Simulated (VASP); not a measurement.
# BaNbNO2 (P4/mmm) in VASP: a series of runs

The runs below take BaNbNO2 through single point, with PBEsol.

Program: VASP 6.6.1. These are calculated values, not measurements. Logs are shortened: lines on timing, memory, paths and dates and some standing lists are left out, and cuts for length are marked.

### Step 1. The cell of the first run

It takes space group P4/mmm (No. 123, tetragonal). The conventional cell has a = 4.113 Å, b = 4.113 Å, c = 4.095 Å, α = 90.00°, β = 90.00°, γ = 90.00°. Within 3.8 Å of Ba (site symmetry 4/mmm) lie 8 O at 2.90 Å and 4 N at 2.91 Å and 8 Nb at 3.56 Å. Within 2.7 Å of Nb (site symmetry 4/mmm) lie 2 N at 2.05 Å and 4 O at 2.06 Å. N (site symmetry 4/mmm) has 2 Nb at 2.05 Å within 2.7 Å. O (site symmetry mmm) has 2 Nb at 2.06 Å within 2.7 Å.

### Step 2. Single point, PBEsol

File INCAR:

```
SYSTEM = BaNbNO2
  ALGO = Normal
  EDIFF = 1E-6
  ENCUT = 520
  GGA = PS
  ISIF = 2
  ISMEAR = 0
  LASPH = .TRUE.
  LCHARG = .TRUE.
  LELF = .TRUE.
  LREAL = .FALSE.
  LVHAR = .TRUE.
  LWAVE = .FALSE.
  NBANDS = 28
  NELM = 100
  PREC = Accurate
  SIGMA = 0.01
```

File KPOINTS:

```
k-points
0
G
  6 6 6
  0 0 0
```

File POSCAR:

```
BaNbNO2
1.0
    4.1126552552      0.0000000000      0.0000000000
    0.0000000000      4.1126552552      0.0000000000
    0.0000000000      0.0000000000      4.0951056900
Ba Nb N O
1 1 1 2
Direct
    0.0000000000      0.0000000000      0.0000000000
    0.5000000000      0.5000000000      0.5000000000
    0.5000000000      0.5000000000      0.0000000000
    0.0000000000      0.5000000000      0.5000000000
    0.5000000000      0.0000000000      0.5000000000
```

Potentials or basis: VASP PAW PBE potentials, release 64 (Ba_sv, Nb_sv, N, O).

The run is started by

```bash
> cat potpaw_PBE.64/Ba_sv/POTCAR potpaw_PBE.64/Nb_sv/POTCAR potpaw_PBE.64/N/POTCAR potpaw_PBE.64/O/POTCAR > POTCAR
> mpirun -np 1 vasp_std > vasp.out
```

OUTCAR:

```text
SYSTEM = BaNbNO2
   EDIFF = 1E-6
   ENCUT = 520
   GGA = PS
   ISIF = 2
   ISMEAR = 0
   LASPH = .TRUE.
   LREAL = .FALSE.
   NELM = 100
   PREC = Accurate

 ion  position               nearest neighbor table
   1  0.000  0.000  0.000-   4 2.90   5 2.90   4 2.90   5 2.90   4 2.90   4 2.90   5 2.90   5 2.90
                             3 2.91   3 2.91   3 2.91   3 2.91   2 3.56   2 3.56   2 3.56   2 3.56
   2  0.500  0.500  0.500-   3 2.05   3 2.05   5 2.06   4 2.06   5 2.06   4 2.06   1 3.56   1 3.56
                             1 3.56   1 3.56   1 3.56   1 3.56   1 3.56   1 3.56
   3  0.500  0.500  0.000-   2 2.05   2 2.05   1 2.91   1 2.91   1 2.91   1 2.91
   4  0.000  0.500  0.500-   2 2.06   2 2.06   1 2.90   1 2.90   1 2.90   1 2.90
   5  0.500  0.000  0.500-   2 2.06   2 2.06   1 2.90   1 2.90   1 2.90   1 2.90

  LATTYP: Found a simple tetragonal cell.
 ALAT       =     4.1126552552
 C/A-ratio  =     0.9957327896

  Lattice vectors:

 A1 = (   4.1126552552,   0.0000000000,   0.0000000000)
 A2 = (   0.0000000000,   4.1126552552,   0.0000000000)
 A3 = (   0.0000000000,   0.0000000000,   4.0951056900)

Analysis of symmetry for initial positions (statically):
=====================================================================
 Subroutine PRICEL returns:
 Original cell was already a primitive cell.

 Routine SETGRP: Setting up the symmetry group for a
 simple tetragonal supercell.

 Subroutine GETGRP returns: Found 16 space group operations
 (whereof 16 operations were pure point group operations)
 out of a pool of 16 trial point group operations.

The static configuration has the point symmetry D_4h.

Analysis of symmetry for dynamics (positions and initial velocities):
=====================================================================
 Subroutine PRICEL returns:
 Original cell was already a primitive cell.

 Routine SETGRP: Setting up the symmetry group for a
 simple tetragonal supercell.

 Subroutine GETGRP returns: Found 16 space group operations
 (whereof 16 operations were pure point group operations)
 out of a pool of 16 trial point group operations.

The dynamic configuration has the point symmetry D_4h.

 Subroutine INISYM returns: Found 16 space group operations
 (whereof 16 operations are pure point group operations),
 and found     1 'primitive' translations

----------------------------------------------------------------------------------------

                                     Primitive cell

  volume of cell :      69.2643

  direct lattice vectors                    reciprocal lattice vectors
     4.112655255  0.000000000  0.000000000     0.243151915  0.000000000  0.000000000
     0.000000000  4.112655255  0.000000000     0.000000000  0.243151915  0.000000000
     0.000000000  0.000000000  4.095105690     0.000000000  0.000000000  0.244193942

  length of vectors
     4.112655255  4.112655255  4.095105690     0.243151915  0.243151915  0.244193942

  position of ions in fractional coordinates (direct lattice)
     0.000000000  0.000000000  0.000000000
     0.500000000  0.500000000  0.500000000
     0.500000000  0.500000000  0.000000000
     0.000000000  0.500000000  0.500000000
     0.500000000  0.000000000  0.500000000

  ion indices of the primitive-cell ions
   primitive index   ion index
                 1           1
                 2           2
                 3           3
                 4           4
                 5           5

----------------------------------------------------------------------------------------

 KPOINTS: k-points

Automatic generation of k-mesh.
 Grid dimensions read from file:
 generate k-points for:    6    6    6

 Generating k-lattice:

  Cartesian coordinates                     Fractional coordinates (reciprocal lattice)
     0.040525319  0.000000000  0.000000000     0.166666667  0.000000000  0.000000000
     0.000000000  0.040525319  0.000000000     0.000000000  0.166666667  0.000000000
     0.000000000  0.000000000  0.040698990     0.000000000  0.000000000  0.166666667

  Length of vectors
     0.040525319  0.040525319  0.040698990

  Shift w.r.t. Gamma in fractional coordinates (k-lattice)
     0.000000000  0.000000000  0.000000000

 Subroutine IBZKPT returns following result:
 ===========================================

 Found     40 irreducible k-points:

 Following reciprocal coordinates:
            Coordinates               Weight
  0.000000  0.000000  0.000000      1.000000
  0.166667  0.000000  0.000000      4.000000
  0.333333  0.000000  0.000000      4.000000
  0.500000  0.000000  0.000000      2.000000
  0.166667  0.166667  0.000000      4.000000
  0.333333  0.166667  0.000000      8.000000
[... 16 lines left out ...]
  0.333333  0.000000  0.333333      8.000000
  0.500000  0.000000  0.333333      4.000000
 [... further k-points ...]
   k-points           NKPTS =     40   k-points in BZ     NKDIM =     40   number of bands    NBANDS=     28
   number of dos      NEDOS =    301   number of ions     NIONS =      5
   total plane-waves  NPLWV =  30720
   dimension x,y,z NGX =    32 NGY =   32 NGZ =   30
   dimension x,y,z NGXF=    64 NGYF=   64 NGZF=   60
   ions per type =               1   1   1   2
   NGX,Y,Z   is equivalent  to a cutoff of  12.94, 12.94, 12.18 a.u.
   NGXF,Y,Z  is equivalent  to a cutoff of  25.87, 25.87, 24.36 a.u.
 SYSTEM =  BaNbNO2
   PREC   = accura    normal or accurate (medium, high low for compatibility)
   ISTART =      0    job   : 0-new  1-cont  2-samecut
   ICHARG =      2    charge: 1-file 2-atom 10-const
   ISPIN  =      1    spin polarized calculation?
   LNONCOLLINEAR =      F non collinear calculations
   LSORBIT =      F    spin-orbit coupling
   LASPH  =      T    aspherical Exc in radial PAW
   ENCUT  =  520.0 eV  38.22 Ry    6.18 a.u.   7.65  7.65  7.61*2*pi/ulx,y,z
   NELM   =    100;   NELMIN=  2; NELMDL= -5     # of ELM steps
   EDIFF  = 0.1E-05   stopping-criterion for ELM
   LREAL  =      F    real-space projection
   EDIFFG = 0.1E-04   stopping-criterion for IOM
   NSW    =      0    number of steps for IOM
   IBRION =     -1    ionic relax: 0-MD 1-quasi-New 2-CG
   NFREE  =      0    steps in history (QN), initial steepest desc. (CG)
   ISIF   =      2    stress and relaxation
   ISYM   =      2    0-nonsym 1-usesym 2-fastsym
   POTIM  = 0.5000    time-step for ionic-motion
   TEBEG  =    0.0;   TEEND  =   0.0 temperature during run
   PSTRESS=    0.0 pullay stress
   NELECT =      40.0000    total number of electrons
   NUPDOWN=      -1.0000    fix difference up-down
   EMIN   =  10.00;   EMAX   =-10.00  energy-range for DOS
   EFERMI =   0.00;   METHOD = LEGACY
   ISMEAR =     0;   SIGMA  =   0.01  broadening in eV -4-tet -1-fermi 0-gaus
   EFERMI_NEDOS =   21; number of points for ismear=-14 and -15
   IALGO  =     38    algorithm
   IMIX   =      4    mixing-type and parameters
     AMIX     =   0.40;   BMIX     =  1.00
     AMIX_MAG =   1.60;   BMIX_MAG =  1.00
  volume/ion in A,a.u.               =      13.85        93.48
  Fermi-wavevector in a.u.,A,eV,Ry     =   1.363300  2.576264 25.287627  1.858588
  Thomas-Fermi vector in A             =   2.489715
   LORBIT       =      0    0 simple, 1 ext, 2 COOP (PROOUT), +10 PAW based schemes
   GGA     = PS    functional components
   LHFCALC =     F    Hartree Fock is set to
   AEXX    =    0.0000 exact exchange contribution
   IVDW    =     0    specifies the selected vdW correction
   LEPSILON=     F    determine dielectric tensor
   LRPA    =     F    only Hartree local field effects (RPA)
 non-spin polarized calculation
 Gauss-broadening in eV      SIGMA  =   0.01
  energy-cutoff  :      520.00
  volume of cell :       69.26
 maximum number of plane-waves:      1878
 NGX is ok and might be reduce to    32
   NGX = 15   NGY = 15   NGZ = 15

 number of electron      40.0000009 magnetization

 Free energy of the ion-electron system (eV)
  ---------------------------------------------------
  ext. energy  EPLUGINS =         0.00000000
  ---------------------------------------------------
  free energy    TOTEN  =       -43.51061239 eV

  energy without entropy =      -43.51061232  energy(sigma->0) =      -43.51061236

 E-fermi :   5.5761     XC(G=0): -11.4455

 val. band max:        5.5476833610   @ k =   0.1667   0.0000   0.0000
 cond. band min:       5.6032152865   @ k =   0.0000   0.0000   0.1667
 fundamental gap:      0.0555319254
 Fermi energy:         5.5761160164

 k-point     1 :       0.0000    0.0000    0.0000
  band No.  band energies     occupation
      1     -50.0196      2.00000
      2     -26.2398      2.00000
      3     -26.2398      2.00000
      4     -25.9134      2.00000
      5     -20.6204      2.00000
      6     -12.7814      2.00000
[... 20 lines left out ...]
     27       9.7679      0.00000
     28      11.8054      0.00000

 k-point     2 :       0.1667    0.0000    0.0000
  band No.  band energies     occupation
      1     -50.0192      2.00000
      2     -26.2693      2.00000
      3     -26.2388      2.00000
      4     -25.9124      2.00000
      5     -20.5986      2.00000
      6     -12.7430      2.00000
[... 20 lines left out ...]
     27      10.6148      0.00000
     28      12.3226      0.00000

 k-point     3 :       0.3333    0.0000    0.0000
  band No.  band energies     occupation
      1     -50.0183      2.00000
      2     -26.3273      2.00000
      3     -26.2368      2.00000
      4     -25.9103      2.00000
      5     -20.5549      2.00000
      6     -12.7912      2.00000
[... 20 lines left out ...]
     27      12.0118      0.00000
     28      12.0523      0.00000

 k-point     4 :       0.5000    0.0000    0.0000
  band No.  band energies     occupation
      1     -50.0179      2.00000
      2     -26.3558      2.00000
      3     -26.2358      2.00000
      4     -25.9093      2.00000
      5     -20.5330      2.00000
      6     -12.8290      2.00000
[... 578 lines left out ...]
     27      11.8770      0.00000
     28      12.5765      0.00000

 k-point    23 :       0.3333    0.0000    0.3333
  band No.  band energies     occupation
      1     -50.0174      2.00000
      2     -26.3223      2.00000
      3     -26.2341      2.00000
      4     -25.9564      2.00000
      5     -20.5081      2.00000
      6     -12.7723      2.00000
[... 20 lines left out ...]
     27      12.5060      0.00000
     28      13.0287      0.00000

 k-point    24 :       0.5000    0.0000    0.3333
  band No.  band energies     occupation
      1     -50.0169      2.00000
      2     -26.3502      2.00000
      3     -26.2331      2.00000
      4     -25.9547      2.00000
      5     -20.4948      2.00000
      6     -12.7374      2.00000
[... 20 lines left out ...]
     27      12.9919      0.00000
     28      13.1075      0.00000

 [... further k-points ...]

------------------------ aborting loop because EDIFF is reached ----------------------------------------

  FORCE on cell =-STRESS in cart. coord.  units (eV):
  Direction    XX          YY          ZZ          XY          YZ          ZX
  --------------------------------------------------------------------------------------
  -------------------------------------------------------------------------------------
  Total       -0.8270565     -0.8270565     -0.4312017      0.0000000      0.0000000      0.0000000
  in kB      -19.1309280    -19.1309280     -9.9742738      0.0000000      0.0000000      0.0000000
  external PRESSURE =     -16.0787099 kB  Pullay stress =       0.0000000 kB

 VOLUME and BASIS-vectors are now :
 -----------------------------------------------------------------------------
  energy-cutoff  :      520.00
  volume of cell :       69.26
      direct lattice vectors                 reciprocal lattice vectors
     4.112655255  0.000000000  0.000000000     0.243151915  0.000000000  0.000000000
     0.000000000  4.112655255  0.000000000     0.000000000  0.243151915  0.000000000
     0.000000000  0.000000000  4.095105690     0.000000000  0.000000000  0.244193942

 POSITION                                       TOTAL-FORCE (eV/Angst)
 -----------------------------------------------------------------------------------
      0.00000      0.00000      0.00000         0.000000      0.000000      0.000000
      2.05633      2.05633      2.04755         0.000000      0.000000      0.000000
      2.05633      2.05633      0.00000         0.000000      0.000000      0.000000
      0.00000      2.05633      2.04755         0.000000      0.000000      0.000000
      2.05633      0.00000      2.04755         0.000000      0.000000      0.000000
 -----------------------------------------------------------------------------------
    total drift:                                0.000000     -0.000000     -0.000000

  FREE ENERGIE OF THE ION-ELECTRON SYSTEM (eV)
  ---------------------------------------------------
  free  energy   TOTEN  =       -43.5106123900 eV

  energy  without entropy=      -43.5106123208  energy(sigma->0) =      -43.51061236
```

Wall time 69 s (1 thread of AMD EPYC 7R43 (Zen 3), shared host); peak memory 0.2 GiB.

What came out:

```
Free energy            : -43.5106 eV
Pressure               : -1.6 GPa
Band gap on the k mesh : 0.06 eV (least direct gap 0.18 eV)
```

Caveat: the PAW data sets were made with another functional, which shifts forces and pressure a little; spin-orbit coupling is left out, which moves the levels of the heavy elements. A k mesh can miss the band edges.

(Continued in part 2 of 3.)
